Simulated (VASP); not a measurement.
# ZrCo3B2 in VASP: single point with PBEsol

Aim: the single point of ZrCo3B2 with PBEsol.

Program: VASP 6.6.1. These are calculated values, not measurements. Logs are shortened: lines on timing, memory, paths and dates and some standing lists are left out, and cuts for length are marked.

## (1) The cell of the first run

The typed cell holds 6 atoms: a = 4.825 Å, b = 4.825 Å, c = 3.019 Å, α = 90.00°, β = 90.00°, γ = 60.00°.

## (2) Single point, PBEsol

POSCAR

```
ZrCo3B2
1.0
    2.4123800000      4.1783640000      0.0000000000
   -2.4123800000      4.1783640000      0.0000000000
    0.0000000000      0.0000000000      3.0190720000
Zr Co B
1 3 2
Direct
    0.0000000000      0.0000000000      0.0000000000
    0.5000000000      0.5000000000      0.5000000000
    0.5000000000      0.0000000000      0.5000000000
    0.0000000000      0.5000000000      0.5000000000
    0.3333000000      0.3334000000      0.0000000000
    0.6666000000      0.6667000000      0.0000000000
```

INCAR.step1

```
SYSTEM = ZrCo3B2
PREC     = Accurate       ! precision mode
ENCUT    = 520            ! plane-wave cutoff, eV
EDIFF    = 1E-7           ! SCF threshold, eV
ISMEAR   = -1             ! smearing method
SIGMA    = 0.1            ! smearing width, eV
LREAL    = .False.        ! projectors in reciprocal space
LASPH    = .True.         ! aspherical terms in the spheres
NELM     = 100            ! most SCF steps
ALGO     = Normal         ! electronic algorithm
ISIF     = 2              ! what is computed and relaxed
LWAVE    = .False.        ! write WAVECAR
LCHARG   = .True.         ! write CHGCAR
LMAXMIX  = 4              ! l up to which the mixer works
GGA      = PS             ! functional
NBANDS   = 32             ! bands
```

KPOINTS.step1

```
regular mesh
0
Gamma
  8 8 11
  0 0 0
```

INCAR.step2

```
SYSTEM = ZrCo3B2
PREC     = Accurate       ! precision mode
ENCUT    = 520            ! plane-wave cutoff, eV
EDIFF    = 1E-7           ! SCF threshold, eV
ISMEAR   = -5             ! smearing method
SIGMA    = 0.1            ! smearing width, eV
LREAL    = .False.        ! projectors in reciprocal space
LASPH    = .True.         ! aspherical terms in the spheres
NELM     = 100            ! most SCF steps
ALGO     = Normal         ! electronic algorithm
ISIF     = 2              ! what is computed and relaxed
LWAVE    = .False.        ! write WAVECAR
LCHARG   = .False.        ! write CHGCAR
LMAXMIX  = 4              ! l up to which the mixer works
GGA      = PS             ! functional
LORBIT   = 10             ! projections on sites
NBANDS   = 32             ! bands
NEDOS    = 1001           ! points of the DOS
ICHARG   = 11             ! starting density
```

KPOINTS.step2

```
regular mesh
0
Gamma
  12 12 17
  0 0 0
```

Potentials or basis: VASP PAW PBE potentials, release 64 (Zr_sv, Co, B).

On the command line:

```
$ cat potpaw_PBE.64/Zr_sv/POTCAR potpaw_PBE.64/Co/POTCAR potpaw_PBE.64/B/POTCAR > POTCAR
$ cp INCAR.step1 INCAR
$ cp KPOINTS.step1 KPOINTS
$ mpirun -np 1 vasp_std > vasp.out
$ cp INCAR.step2 INCAR
$ cp KPOINTS.step2 KPOINTS
$ mpirun -np 1 vasp_std > vasp.out
```

OUTCAR:

```text
SYSTEM = ZrCo3B2
   PREC = Accurate
   ENCUT = 520
   EDIFF = 1E-7
   ISMEAR = -5
   LREAL = .False.
   LASPH = .True.
   NELM = 100
   ISIF = 2
   GGA = PS
   LORBIT = 10
   ICHARG = 11

 ion  position               nearest neighbor table
   1  0.000  0.000  0.000-   6 2.79   5 2.79   6 2.79   5 2.79   6 2.79   5 2.79   3 2.85   4 2.85
                             4 2.85   3 2.85   4 2.85   3 2.85   4 2.85   3 2.85   2 2.85   2 2.85
   2  0.500  0.500  0.500-   5 2.05   6 2.05   5 2.05   6 2.05   3 2.41   4 2.41   3 2.41   4 2.41
                             1 2.85   1 2.85   1 2.85   1 2.85
   3  0.500  0.000  0.500-   6 2.05   6 2.05   5 2.05   5 2.05   2 2.41   2 2.41   4 2.41   4 2.41
                             1 2.85   1 2.85   1 2.85   1 2.85
   4  0.000  0.500  0.500-   5 2.05   5 2.05   6 2.05   6 2.05   2 2.41   2 2.41   3 2.41   3 2.41
                             1 2.85   1 2.85   1 2.85   1 2.85
   5  0.333  0.333  0.000-   2 2.05   2 2.05   4 2.05   4 2.05   3 2.05   3 2.05   1 2.79   1 2.79
                             1 2.79
   6  0.667  0.667  0.000-   2 2.05   2 2.05   3 2.05   3 2.05   4 2.05   4 2.05   1 2.79   1 2.79
                             1 2.79

  LATTYP: Found a hexagonal cell.
 ALAT       =     4.8247593703
 C/A-ratio  =     0.6257456110

  Lattice vectors:

 A1 = (   2.4123800000,  -4.1783640000,   0.0000000000)
 A2 = (   2.4123800000,   4.1783640000,   0.0000000000)
 A3 = (   0.0000000000,   0.0000000000,   3.0190720000)

Analysis of symmetry for initial positions (statically):
=====================================================================
 Subroutine PRICEL returns:
 Original cell was already a primitive cell.

 Routine SETGRP: Setting up the symmetry group for a
 hexagonal supercell.

 Subroutine GETGRP returns: Found  4 space group operations
 (whereof  4 operations were pure point group operations)
 out of a pool of 24 trial point group operations.

The static configuration has the point symmetry C_2v.

Analysis of symmetry for dynamics (positions and initial velocities):
=====================================================================
 Subroutine PRICEL returns:
 Original cell was already a primitive cell.

 Routine SETGRP: Setting up the symmetry group for a
 hexagonal supercell.

 Subroutine GETGRP returns: Found  4 space group operations
 (whereof  4 operations were pure point group operations)
 out of a pool of 24 trial point group operations.

The dynamic configuration has the point symmetry C_2v.

 Subroutine INISYM returns: Found  4 space group operations
 (whereof  4 operations are pure point group operations),
 and found     1 'primitive' translations

----------------------------------------------------------------------------------------

                                     Primitive cell

  volume of cell :      60.8633

  direct lattice vectors                    reciprocal lattice vectors
     2.412380000  4.178364000  0.000000000     0.207264196  0.119664060  0.000000000
    -2.412380000  4.178364000  0.000000000    -0.207264196  0.119664060  0.000000000
     0.000000000  0.000000000  3.019072000     0.000000000  0.000000000  0.331227609

  length of vectors
     4.824759370  4.824759370  3.019072000     0.239328089  0.239328089  0.331227609

  position of ions in fractional coordinates (direct lattice)
     0.000000000  0.000000000  0.000000000
     0.500000000  0.500000000  0.500000000
     0.500000000  0.000000000  0.500000000
     0.000000000  0.500000000  0.500000000
     0.333300000  0.333400000  0.000000000
     0.666600000  0.666700000  0.000000000

  ion indices of the primitive-cell ions
   primitive index   ion index
                 1           1
                 2           2
                 3           3
                 4           4
                 5           5
                 6           6

----------------------------------------------------------------------------------------

 KPOINTS: regular mesh

Automatic generation of k-mesh.
 Grid dimensions read from file:
 generate k-points for:   12   12   17

 Generating k-lattice:

  Cartesian coordinates                     Fractional coordinates (reciprocal lattice)
     0.017272016  0.009972005  0.000000000     0.083333333  0.000000000  0.000000000
    -0.017272016  0.009972005  0.000000000     0.000000000  0.083333333  0.000000000
     0.000000000  0.000000000  0.019483977     0.000000000  0.000000000  0.058823529

  Length of vectors
     0.019944007  0.019944007  0.019483977

  Shift w.r.t. Gamma in fractional coordinates (k-lattice)
     0.000000000  0.000000000  0.000000000

 TETIRR: Found   3678 inequivalent tetrahedra from    14688

 Subroutine IBZKPT returns following result:
 ===========================================

 Found    387 irreducible k-points:

 Following reciprocal coordinates:
            Coordinates               Weight
  0.000000  0.000000  0.000000      1.000000
  0.083333 -0.000000  0.000000      4.000000
  0.083333  0.083333  0.000000      2.000000
  0.166667  0.000000  0.000000      4.000000
  0.166667  0.166667  0.000000      2.000000
  0.250000  0.000000  0.000000      4.000000
[... 16 lines left out ...]
  0.333333  0.416667  0.000000      4.000000
 -0.083333  0.333333  0.000000      4.000000
 [... further k-points ...]
   k-points           NKPTS =    387   k-points in BZ     NKDIM =    387   number of bands    NBANDS=     32
   number of dos      NEDOS =   1001   number of ions     NIONS =      6
   total plane-waves  NPLWV =  31104
   dimension x,y,z NGX =    36 NGY =   36 NGZ =   24
   dimension x,y,z NGXF=    72 NGYF=   72 NGZF=   48
   ions per type =               1   3   2
   NGX,Y,Z   is equivalent  to a cutoff of  12.40, 12.40, 13.22 a.u.
   NGXF,Y,Z  is equivalent  to a cutoff of  24.81, 24.81, 26.43 a.u.
 SYSTEM =  ZrCo3B2
   PREC   = accura    normal or accurate (medium, high low for compatibility)
   ISTART =      0    job   : 0-new  1-cont  2-samecut
   ICHARG =     11    charge: 1-file 2-atom 10-const
   ISPIN  =      1    spin polarized calculation?
   LNONCOLLINEAR =      F non collinear calculations
   LSORBIT =      F    spin-orbit coupling
   LASPH  =      T    aspherical Exc in radial PAW
   ENCUT  =  520.0 eV  38.22 Ry    6.18 a.u.   8.97  8.97  5.61*2*pi/ulx,y,z
   NELM   =    100;   NELMIN=  2; NELMDL=  0     # of ELM steps
   EDIFF  = 0.1E-06   stopping-criterion for ELM
   LREAL  =      F    real-space projection
   EDIFFG = 0.1E-05   stopping-criterion for IOM
   NSW    =      0    number of steps for IOM
   IBRION =     -1    ionic relax: 0-MD 1-quasi-New 2-CG
   NFREE  =      0    steps in history (QN), initial steepest desc. (CG)
   ISIF   =      2    stress and relaxation
   ISYM   =      2    0-nonsym 1-usesym 2-fastsym
   POTIM  = 0.5000    time-step for ionic-motion
   TEBEG  =    0.0;   TEEND  =   0.0 temperature during run
   PSTRESS=    0.0 pullay stress
   NELECT =      45.0000    total number of electrons
   NUPDOWN=      -1.0000    fix difference up-down
   EMIN   =  10.00;   EMAX   =-10.00  energy-range for DOS
   EFERMI =   0.00;   METHOD = LEGACY
   ISMEAR =    -5;   SIGMA  =   0.10  broadening in eV -4-tet -1-fermi 0-gaus
   EFERMI_NEDOS =   21; number of points for ismear=-14 and -15
   IALGO  =     38    algorithm
   IMIX   =      4    mixing-type and parameters
     AMIX     =   0.40;   BMIX     =  1.00
     AMIX_MAG =   1.60;   BMIX_MAG =  1.00
  volume/ion in A,a.u.               =      10.14        68.45
  Fermi-wavevector in a.u.,A,eV,Ry     =   1.480337  2.797431 29.815764  2.191397
  Thomas-Fermi vector in A             =   2.594383
   LORBIT       =     10    0 simple, 1 ext, 2 COOP (PROOUT), +10 PAW based schemes
   GGA     = PS    functional components
   LHFCALC =     F    Hartree Fock is set to
   AEXX    =    0.0000 exact exchange contribution
   IVDW    =     0    specifies the selected vdW correction
   LEPSILON=     F    determine dielectric tensor
   LRPA    =     F    only Hartree local field effects (RPA)
 non-spin polarized calculation
 Fermi weights with tetrahedron method with Bloechl corrections
  energy-cutoff  :      520.00
  volume of cell :       60.86
 maximum number of plane-waves:      1661

 number of electron      44.9999996 magnetization

 Free energy of the ion-electron system (eV)
  ---------------------------------------------------
  ext. energy  EPLUGINS =         0.00000000
  ---------------------------------------------------
  free energy    TOTEN  =       -50.21629027 eV

  energy without entropy =      -50.21629027  energy(sigma->0) =      -50.21629027

 E-fermi :  10.6844     XC(G=0): -13.2699

 val. band max:       10.7723663634   @ k =   0.4167   0.5000   0.2941
 cond. band min:      10.6753583096   @ k =  -0.1667   0.1667   0.4118
 fundamental gap:     -0.0970080538
 Fermi energy:        10.6844118272

 k-point     1 :       0.0000    0.0000    0.0000
  band No.  band energies     occupation
      1     -38.0118      2.00000
      2     -16.1123      2.00000
      3     -16.1123      2.00000
      4     -15.6523      2.00000
      5      -0.7044      2.00000
      6       4.4757      2.00000
[... 24 lines left out ...]
     31      16.6577      0.00000
     32      18.2812      0.00000

 k-point     2 :       0.0833   -0.0000    0.0000
  band No.  band energies     occupation
      1     -38.0117      2.00000
      2     -16.1144      2.00000
      3     -16.1129      2.00000
      4     -15.6524      2.00000
      5      -0.6446      2.00000
      6       4.0198      2.00000
[... 24 lines left out ...]
     31      16.6363      0.00000
     32      18.3217      0.00000
[... 733 lines left out ...]
     31      16.4113      0.00000
     32      17.2151      0.00000

 k-point    24 :      -0.0833    0.3333    0.0000
  band No.  band energies     occupation
      1     -38.0108      2.00000
      2     -16.1390      2.00000
      3     -16.1216      2.00000
      4     -15.6539      2.00000
      5       0.4121      2.00000
      6       2.0760      2.00000
[... 24 lines left out ...]
     31      16.4108      0.00000
     32      17.2157      0.00000

 [... further k-points ...]

------------------------ aborting loop because EDIFF is reached ----------------------------------------

  FORCE on cell =-STRESS in cart. coord.  units (eV):
  Direction    XX          YY          ZZ          XY          YZ          ZX
  --------------------------------------------------------------------------------------
  -------------------------------------------------------------------------------------
  Total       -0.1697028     -0.1696825      0.4909412      0.0000000      0.0000000      0.0000000
  in kB       -4.4672902     -4.4667542     12.9236335      0.0000000      0.0000000      0.0000000
  external PRESSURE =       1.3298630 kB  Pullay stress =       0.0000000 kB

 VOLUME and BASIS-vectors are now :
 -----------------------------------------------------------------------------
  energy-cutoff  :      520.00
  volume of cell :       60.86
      direct lattice vectors                 reciprocal lattice vectors
     2.412380000  4.178364000  0.000000000     0.207264196  0.119664060  0.000000000
    -2.412380000  4.178364000  0.000000000    -0.207264196  0.119664060  0.000000000
     0.000000000  0.000000000  3.019072000     0.000000000  0.000000000  0.331227609

 POSITION                                       TOTAL-FORCE (eV/Angst)
 -----------------------------------------------------------------------------------
      0.00000      0.00000      0.00000        -0.000460      0.000000      0.000000
      0.00000      4.17836      1.50954        -0.000050      0.000000      0.000000
      1.20619      2.08918      1.50954        -0.000996      0.000546      0.000000
     -1.20619      2.08918      1.50954        -0.000996     -0.000546      0.000000
     -0.00024      2.78572      0.00000         0.001252     -0.001006      0.000000
     -0.00024      5.57101      0.00000         0.001252      0.001006      0.000000
 -----------------------------------------------------------------------------------
    total drift:                               -0.000000      0.000000      0.000000

  FREE ENERGIE OF THE ION-ELECTRON SYSTEM (eV)
  ---------------------------------------------------
  free  energy   TOTEN  =       -50.2162902721 eV

  energy  without entropy=      -50.2162902721  energy(sigma->0) =      -50.21629027

 total charge

# of ion       s       p       d       tot
------------------------------------------
    1        2.196   6.005   1.555   9.756
    2        0.525   0.711   7.474   8.709
    3        0.525   0.711   7.473   8.709
    4        0.525   0.711   7.473   8.709
    5        0.709   1.115   0.000   1.824
    6        0.709   1.115   0.000   1.824
--------------------------------------------------
tot          5.188  10.367  23.976  39.531
```

Wall time 19 min (1 thread of Intel Xeon 8259CL, shared host); peak memory 0.71 GiB.

What came out:

| Quantity | Value |
| --- | --- |
| Valence electrons inside the program's atomic spheres | Zr 9.76; Co 8.71; B 1.82 |

Levels at points of the mesh, in eV from the Fermi level:
```
           k point  band 19  band 20  band 21  band 22  band 23  band 24  band 25  band 26
(0.00, 0.00, 0.00)    -0.87    -0.78    -0.78    -0.55     0.41     0.46     0.83     1.43
(0.50, 0.00, 0.00)    -1.58    -1.36    -0.76    -0.65    -0.12     0.79     1.32     2.23
(0.50, 0.50, 0.00)    -1.58    -1.36    -0.76    -0.65    -0.12     0.79     1.32     2.23
```

Caveat: the PAW data sets were made with another functional, which shifts forces and pressure a little; the run has no spin polarisation.
